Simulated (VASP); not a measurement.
# TaTlO3 (Pm-3m) in VASP: single point with PBEsol

Aim: the single point of TaTlO3 with PBEsol.

Program: VASP 6.6.1. These are calculated values, not measurements. Logs are shortened: lines on timing, memory, paths and dates and some standing lists are left out, and cuts for length are marked.

## 1. The cell of the first run

The structure is cubic, space group Pm-3m (No. 221). The conventional cell has a = 4.083 Å, b = 4.083 Å, c = 4.083 Å, α = 90.00°, β = 90.00°, γ = 90.00°. Within 2.7 Å of Ta (site symmetry m-3m) lie 6 O at 2.04 Å. Tl (site symmetry m-3m) has 12 O at 2.89 Å and 8 Ta at 3.54 Å within 3.8 Å. Within 2.7 Å of O (site symmetry 4/mmm) lie 2 Ta at 2.04 Å.

## 2. Single point, PBEsol

INCAR reads:

```
ALGO     = Normal         # electronic algorithm
EDIFF    = 1E-6           # SCF threshold, eV
ENCUT    = 520            # plane-wave cutoff, eV
GGA      = PS             # functional
ISIF     = 2              # what is computed and relaxed
ISMEAR   = 0              # smearing method
LASPH    = True           # aspherical terms in the spheres
LCHARG   = False          # write CHGCAR
LREAL    = False          # projectors in reciprocal space
LWAVE    = False          # write WAVECAR
NBANDS   = 29             # bands
NELM     = 100            # most SCF steps
PREC     = Accurate       # precision mode
SIGMA    = 0.05           # smearing width, eV
```

KPOINTS reads:

```
k-points
0
Gamma
  8 8 8
```

POSCAR reads:

```
TaTlO3
1.0
    4.0828480000      0.0000000000      0.0000000000
    0.0000000000      4.0828480000      0.0000000000
    0.0000000000      0.0000000000      4.0828480000
Ta Tl O
1 1 3
Direct
    0.5000000000      0.5000000000      0.5000000000
    0.0000000000      0.0000000000      0.0000000000
    0.5000000000      0.5000000000      0.0000000000
    0.5000000000      0.0000000000      0.5000000000
    0.0000000000      0.5000000000      0.5000000000
```

Potentials or basis: VASP PAW PBE potentials, release 64 (Ta_pv, Tl_d, O).

On the command line:

```
$ cat potpaw_PBE.64/Ta_pv/POTCAR potpaw_PBE.64/Tl_d/POTCAR potpaw_PBE.64/O/POTCAR > POTCAR
$ mpirun -np 1 vasp_std > vasp.out
```

OUTCAR:

```text
EDIFF = 1E-6
   ENCUT = 520
   GGA = PS
   ISIF = 2
   ISMEAR = 0
   LASPH = True
   LREAL = False
   NELM = 100
   PREC = Accurate

 ion  position               nearest neighbor table
   1  0.500  0.500  0.500-   3 2.04   4 2.04   5 2.04   3 2.04   4 2.04   5 2.04   2 3.54   2 3.54
                             2 3.54   2 3.54   2 3.54   2 3.54   2 3.54   2 3.54
   2  0.000  0.000  0.000-   3 2.89   4 2.89   5 2.89   4 2.89   5 2.89   3 2.89   5 2.89   5 2.89
                             3 2.89   4 2.89   4 2.89   3 2.89   1 3.54   1 3.54   1 3.54   1 3.54
   3  0.500  0.500  0.000-   1 2.04   1 2.04   2 2.89   2 2.89   2 2.89   2 2.89
   4  0.500  0.000  0.500-   1 2.04   1 2.04   2 2.89   2 2.89   2 2.89   2 2.89
   5  0.000  0.500  0.500-   1 2.04   1 2.04   2 2.89   2 2.89   2 2.89   2 2.89

  LATTYP: Found a simple cubic cell.
 ALAT       =     4.0828480000

  Lattice vectors:

 A1 = (   4.0828480000,   0.0000000000,   0.0000000000)
 A2 = (   0.0000000000,   4.0828480000,   0.0000000000)
 A3 = (   0.0000000000,   0.0000000000,   4.0828480000)

Analysis of symmetry for initial positions (statically):
=====================================================================
 Subroutine PRICEL returns:
 Original cell was already a primitive cell.

 Routine SETGRP: Setting up the symmetry group for a
 simple cubic supercell.

 Subroutine GETGRP returns: Found 48 space group operations
 (whereof 48 operations were pure point group operations)
 out of a pool of 48 trial point group operations.

The static configuration has the point symmetry O_h .

Analysis of symmetry for dynamics (positions and initial velocities):
=====================================================================
 Subroutine PRICEL returns:
 Original cell was already a primitive cell.

 Routine SETGRP: Setting up the symmetry group for a
 simple cubic supercell.

 Subroutine GETGRP returns: Found 48 space group operations
 (whereof 48 operations were pure point group operations)
 out of a pool of 48 trial point group operations.

The dynamic configuration has the point symmetry O_h .

 Subroutine INISYM returns: Found 48 space group operations
 (whereof 48 operations are pure point group operations),
 and found     1 'primitive' translations

----------------------------------------------------------------------------------------

                                     Primitive cell

  volume of cell :      68.0596

  direct lattice vectors                    reciprocal lattice vectors
     4.082848000  0.000000000  0.000000000     0.244927071  0.000000000  0.000000000
     0.000000000  4.082848000  0.000000000     0.000000000  0.244927071  0.000000000
     0.000000000  0.000000000  4.082848000     0.000000000  0.000000000  0.244927071

  length of vectors
     4.082848000  4.082848000  4.082848000     0.244927071  0.244927071  0.244927071

  position of ions in fractional coordinates (direct lattice)
     0.500000000  0.500000000  0.500000000
     0.000000000  0.000000000  0.000000000
     0.500000000  0.500000000  0.000000000
     0.500000000  0.000000000  0.500000000
     0.000000000  0.500000000  0.500000000

  ion indices of the primitive-cell ions
   primitive index   ion index
                 1           1
                 2           2
                 3           3
                 4           4
                 5           5

----------------------------------------------------------------------------------------

 KPOINTS: k-points

Automatic generation of k-mesh.
 Grid dimensions read from file:
 generate k-points for:    8    8    8

 Generating k-lattice:

  Cartesian coordinates                     Fractional coordinates (reciprocal lattice)
     0.030615884  0.000000000  0.000000000     0.125000000  0.000000000  0.000000000
     0.000000000  0.030615884  0.000000000     0.000000000  0.125000000  0.000000000
     0.000000000  0.000000000  0.030615884     0.000000000  0.000000000  0.125000000

  Length of vectors
     0.030615884  0.030615884  0.030615884

  Shift w.r.t. Gamma in fractional coordinates (k-lattice)
     0.000000000  0.000000000  0.000000000

 Subroutine IBZKPT returns following result:
 ===========================================

 Found     35 irreducible k-points:

 Following reciprocal coordinates:
            Coordinates               Weight
  0.000000  0.000000  0.000000      1.000000
  0.125000  0.000000  0.000000      6.000000
  0.250000  0.000000  0.000000      6.000000
  0.375000  0.000000  0.000000      6.000000
  0.500000  0.000000  0.000000      3.000000
  0.125000  0.125000  0.000000     12.000000
[... 16 lines left out ...]
  0.375000  0.375000  0.125000     24.000000
  0.500000  0.375000  0.125000     24.000000
 [... further k-points ...]
   k-points           NKPTS =     35   k-points in BZ     NKDIM =     35   number of bands    NBANDS=     29
   number of dos      NEDOS =    301   number of ions     NIONS =      5
   total plane-waves  NPLWV =  27000
   dimension x,y,z NGX =    30 NGY =   30 NGZ =   30
   dimension x,y,z NGXF=    60 NGYF=   60 NGZF=   60
   ions per type =               1   1   3
   NGX,Y,Z   is equivalent  to a cutoff of  12.22, 12.22, 12.22 a.u.
   NGXF,Y,Z  is equivalent  to a cutoff of  24.43, 24.43, 24.43 a.u.
 SYSTEM =  unknown system
   PREC   = accura    normal or accurate (medium, high low for compatibility)
   ISTART =      0    job   : 0-new  1-cont  2-samecut
   ICHARG =      2    charge: 1-file 2-atom 10-const
   ISPIN  =      1    spin polarized calculation?
   LNONCOLLINEAR =      F non collinear calculations
   LSORBIT =      F    spin-orbit coupling
   LASPH  =      T    aspherical Exc in radial PAW
   ENCUT  =  520.0 eV  38.22 Ry    6.18 a.u.   7.59  7.59  7.59*2*pi/ulx,y,z
   NELM   =    100;   NELMIN=  2; NELMDL= -5     # of ELM steps
   EDIFF  = 0.1E-05   stopping-criterion for ELM
   LREAL  =      F    real-space projection
   EDIFFG = 0.1E-04   stopping-criterion for IOM
   NSW    =      0    number of steps for IOM
   IBRION =     -1    ionic relax: 0-MD 1-quasi-New 2-CG
   NFREE  =      0    steps in history (QN), initial steepest desc. (CG)
   ISIF   =      2    stress and relaxation
   ISYM   =      2    0-nonsym 1-usesym 2-fastsym
   POTIM  = 0.5000    time-step for ionic-motion
   TEBEG  =    0.0;   TEEND  =   0.0 temperature during run
   PSTRESS=    0.0 pullay stress
   NELECT =      42.0000    total number of electrons
   NUPDOWN=      -1.0000    fix difference up-down
   EMIN   =  10.00;   EMAX   =-10.00  energy-range for DOS
   EFERMI =   0.00;   METHOD = LEGACY
   ISMEAR =     0;   SIGMA  =   0.05  broadening in eV -4-tet -1-fermi 0-gaus
   EFERMI_NEDOS =   21; number of points for ismear=-14 and -15
   IALGO  =     38    algorithm
   IMIX   =      4    mixing-type and parameters
     AMIX     =   0.40;   BMIX     =  1.00
     AMIX_MAG =   1.60;   BMIX_MAG =  1.00
  volume/ion in A,a.u.               =      13.61        91.86
  Fermi-wavevector in a.u.,A,eV,Ry     =   1.393782  2.633865 26.431046  1.942627
  Thomas-Fermi vector in A             =   2.517394
   LORBIT       =      0    0 simple, 1 ext, 2 COOP (PROOUT), +10 PAW based schemes
   GGA     = PS    functional components
   LHFCALC =     F    Hartree Fock is set to
   AEXX    =    0.0000 exact exchange contribution
   IVDW    =     0    specifies the selected vdW correction
   LEPSILON=     F    determine dielectric tensor
   LRPA    =     F    only Hartree local field effects (RPA)
 non-spin polarized calculation
 Gauss-broadening in eV      SIGMA  =   0.05
  energy-cutoff  :      520.00
  volume of cell :       68.06
 maximum number of plane-waves:      1856
   NGX = 15   NGY = 15   NGZ = 15

 number of electron      41.9999977 magnetization

 Free energy of the ion-electron system (eV)
  ---------------------------------------------------
  ext. energy  EPLUGINS =         0.00000000
  ---------------------------------------------------
  free energy    TOTEN  =       -41.82560750 eV

  energy without entropy =      -41.82560750  energy(sigma->0) =      -41.82560750

 E-fermi :   5.0872     XC(G=0): -11.5153

 val. band max:        4.7661956606   @ k =   0.5000   0.0000   0.0000
 cond. band min:       5.4261683093   @ k =   0.5000   0.0000   0.0000
 fundamental gap:      0.6599726487
 Fermi energy:         5.0871931405

 k-point     1 :       0.0000    0.0000    0.0000
  band No.  band energies     occupation
      1     -30.9719      2.00000
      2     -30.9719      2.00000
      3     -30.9719      2.00000
      4     -14.0486      2.00000
      5     -13.1972      2.00000
      6     -13.1972      2.00000
[... 21 lines left out ...]
     28      12.7168      0.00000
     29      12.7168      0.00000

 k-point     2 :       0.1250    0.0000    0.0000
  band No.  band energies     occupation
      1     -30.9813      2.00000
      2     -30.9716      2.00000
      3     -30.9716      2.00000
      4     -13.9831      2.00000
      5     -13.1925      2.00000
      6     -13.1323      2.00000
[... 21 lines left out ...]
     28      12.6280      0.00000
     29      12.6280      0.00000

 k-point     3 :       0.2500    0.0000    0.0000
  band No.  band energies     occupation
      1     -31.0040      2.00000
      2     -30.9707      2.00000
      3     -30.9707      2.00000
      4     -13.8480      2.00000
      5     -13.1810      2.00000
      6     -12.9354      2.00000
[... 21 lines left out ...]
     28      12.4303      0.00000
     29      12.4303      0.00000

 k-point     4 :       0.3750    0.0000    0.0000
  band No.  band energies     occupation
      1     -31.0266      2.00000
      2     -30.9699      2.00000
      3     -30.9699      2.00000
      4     -13.7448      2.00000
      5     -13.1695      2.00000
      6     -12.6774      2.00000
[... 21 lines left out ...]
     28      12.2703      0.00000
     29      12.2703      0.00000

 k-point     5 :       0.5000    0.0000    0.0000
  band No.  band energies     occupation
      1     -31.0358      2.00000
      2     -30.9695      2.00000
      3     -30.9695      2.00000
      4     -13.7099      2.00000
      5     -13.1649      2.00000
      6     -12.5524      2.00000
[... 21 lines left out ...]
     28      12.2230      0.00000
     29      12.2230      0.00000
[... 510 lines left out ...]
     28      11.5827      0.00000
     29      13.0883      0.00000

 k-point    22 :       0.5000    0.2500    0.1250
  band No.  band energies     occupation
      1     -31.0340      2.00000
      2     -31.0011      2.00000
      3     -30.9777      2.00000
      4     -13.4037      2.00000
      5     -12.9067      2.00000
      6     -12.5159      2.00000
[... 21 lines left out ...]
     28      11.5988      0.00000
     29      13.3378      0.00000

 k-point    23 :       0.3750    0.3750    0.1250
  band No.  band energies     occupation
      1     -31.0239      2.00000
      2     -31.0238      2.00000
      3     -30.9772      2.00000
      4     -13.3531      2.00000
      5     -12.6666      2.00000
      6     -12.6022      2.00000
[... 21 lines left out ...]
     28      11.2541      0.00000
     29      14.0911      0.00000

 k-point    24 :       0.5000    0.3750    0.1250
  band No.  band energies     occupation
      1     -31.0331      2.00000
      2     -31.0234      2.00000
      3     -30.9769      2.00000
      4     -13.3339      2.00000
      5     -12.6280      2.00000
      6     -12.4963      2.00000
[... 21 lines left out ...]
     28      11.0708      0.00000
     29      14.4511      0.00000

 [... further k-points ...]
[... 5 lines left out ...]
  --------------------------------------------------------------------------------------
  -------------------------------------------------------------------------------------
  Total       -2.7862547     -2.7862547     -2.7862547      0.0000000     -0.0000000     -0.0000000
  in kB      -65.5906227    -65.5906227    -65.5906227      0.0000000     -0.0000000     -0.0000000
  external PRESSURE =     -65.5906227 kB  Pullay stress =       0.0000000 kB

 VOLUME and BASIS-vectors are now :
 -----------------------------------------------------------------------------
  energy-cutoff  :      520.00
  volume of cell :       68.06
      direct lattice vectors                 reciprocal lattice vectors
     4.082848000  0.000000000  0.000000000     0.244927071  0.000000000  0.000000000
     0.000000000  4.082848000  0.000000000     0.000000000  0.244927071  0.000000000
     0.000000000  0.000000000  4.082848000     0.000000000  0.000000000  0.244927071

 POSITION                                       TOTAL-FORCE (eV/Angst)
 -----------------------------------------------------------------------------------
      2.04142      2.04142      2.04142         0.000000      0.000000      0.000000
      0.00000      0.00000      0.00000         0.000000      0.000000      0.000000
      2.04142      2.04142      0.00000         0.000000      0.000000      0.000000
      2.04142      0.00000      2.04142         0.000000      0.000000      0.000000
      0.00000      2.04142      2.04142         0.000000      0.000000      0.000000
 -----------------------------------------------------------------------------------
    total drift:                                0.000000      0.000000     -0.000000

  FREE ENERGIE OF THE ION-ELECTRON SYSTEM (eV)
  ---------------------------------------------------
  free  energy   TOTEN  =       -41.8256075006 eV

  energy  without entropy=      -41.8256075006  energy(sigma->0) =      -41.82560750
```

Wall time 38 s (1 thread of Intel Xeon Platinum 8488C (Sapphire Rapids), shared host); peak memory 0.21 GiB.

What came out:

* Free energy: -41.8256 eV
* Pressure: -6.6 GPa
* Band gap on the k mesh: 0.66 eV

Caveat: the cell stands under tension; the PAW data sets were made with another functional, which shifts forces and pressure a little; spin-orbit coupling is left out, which moves the levels of the heavy elements.
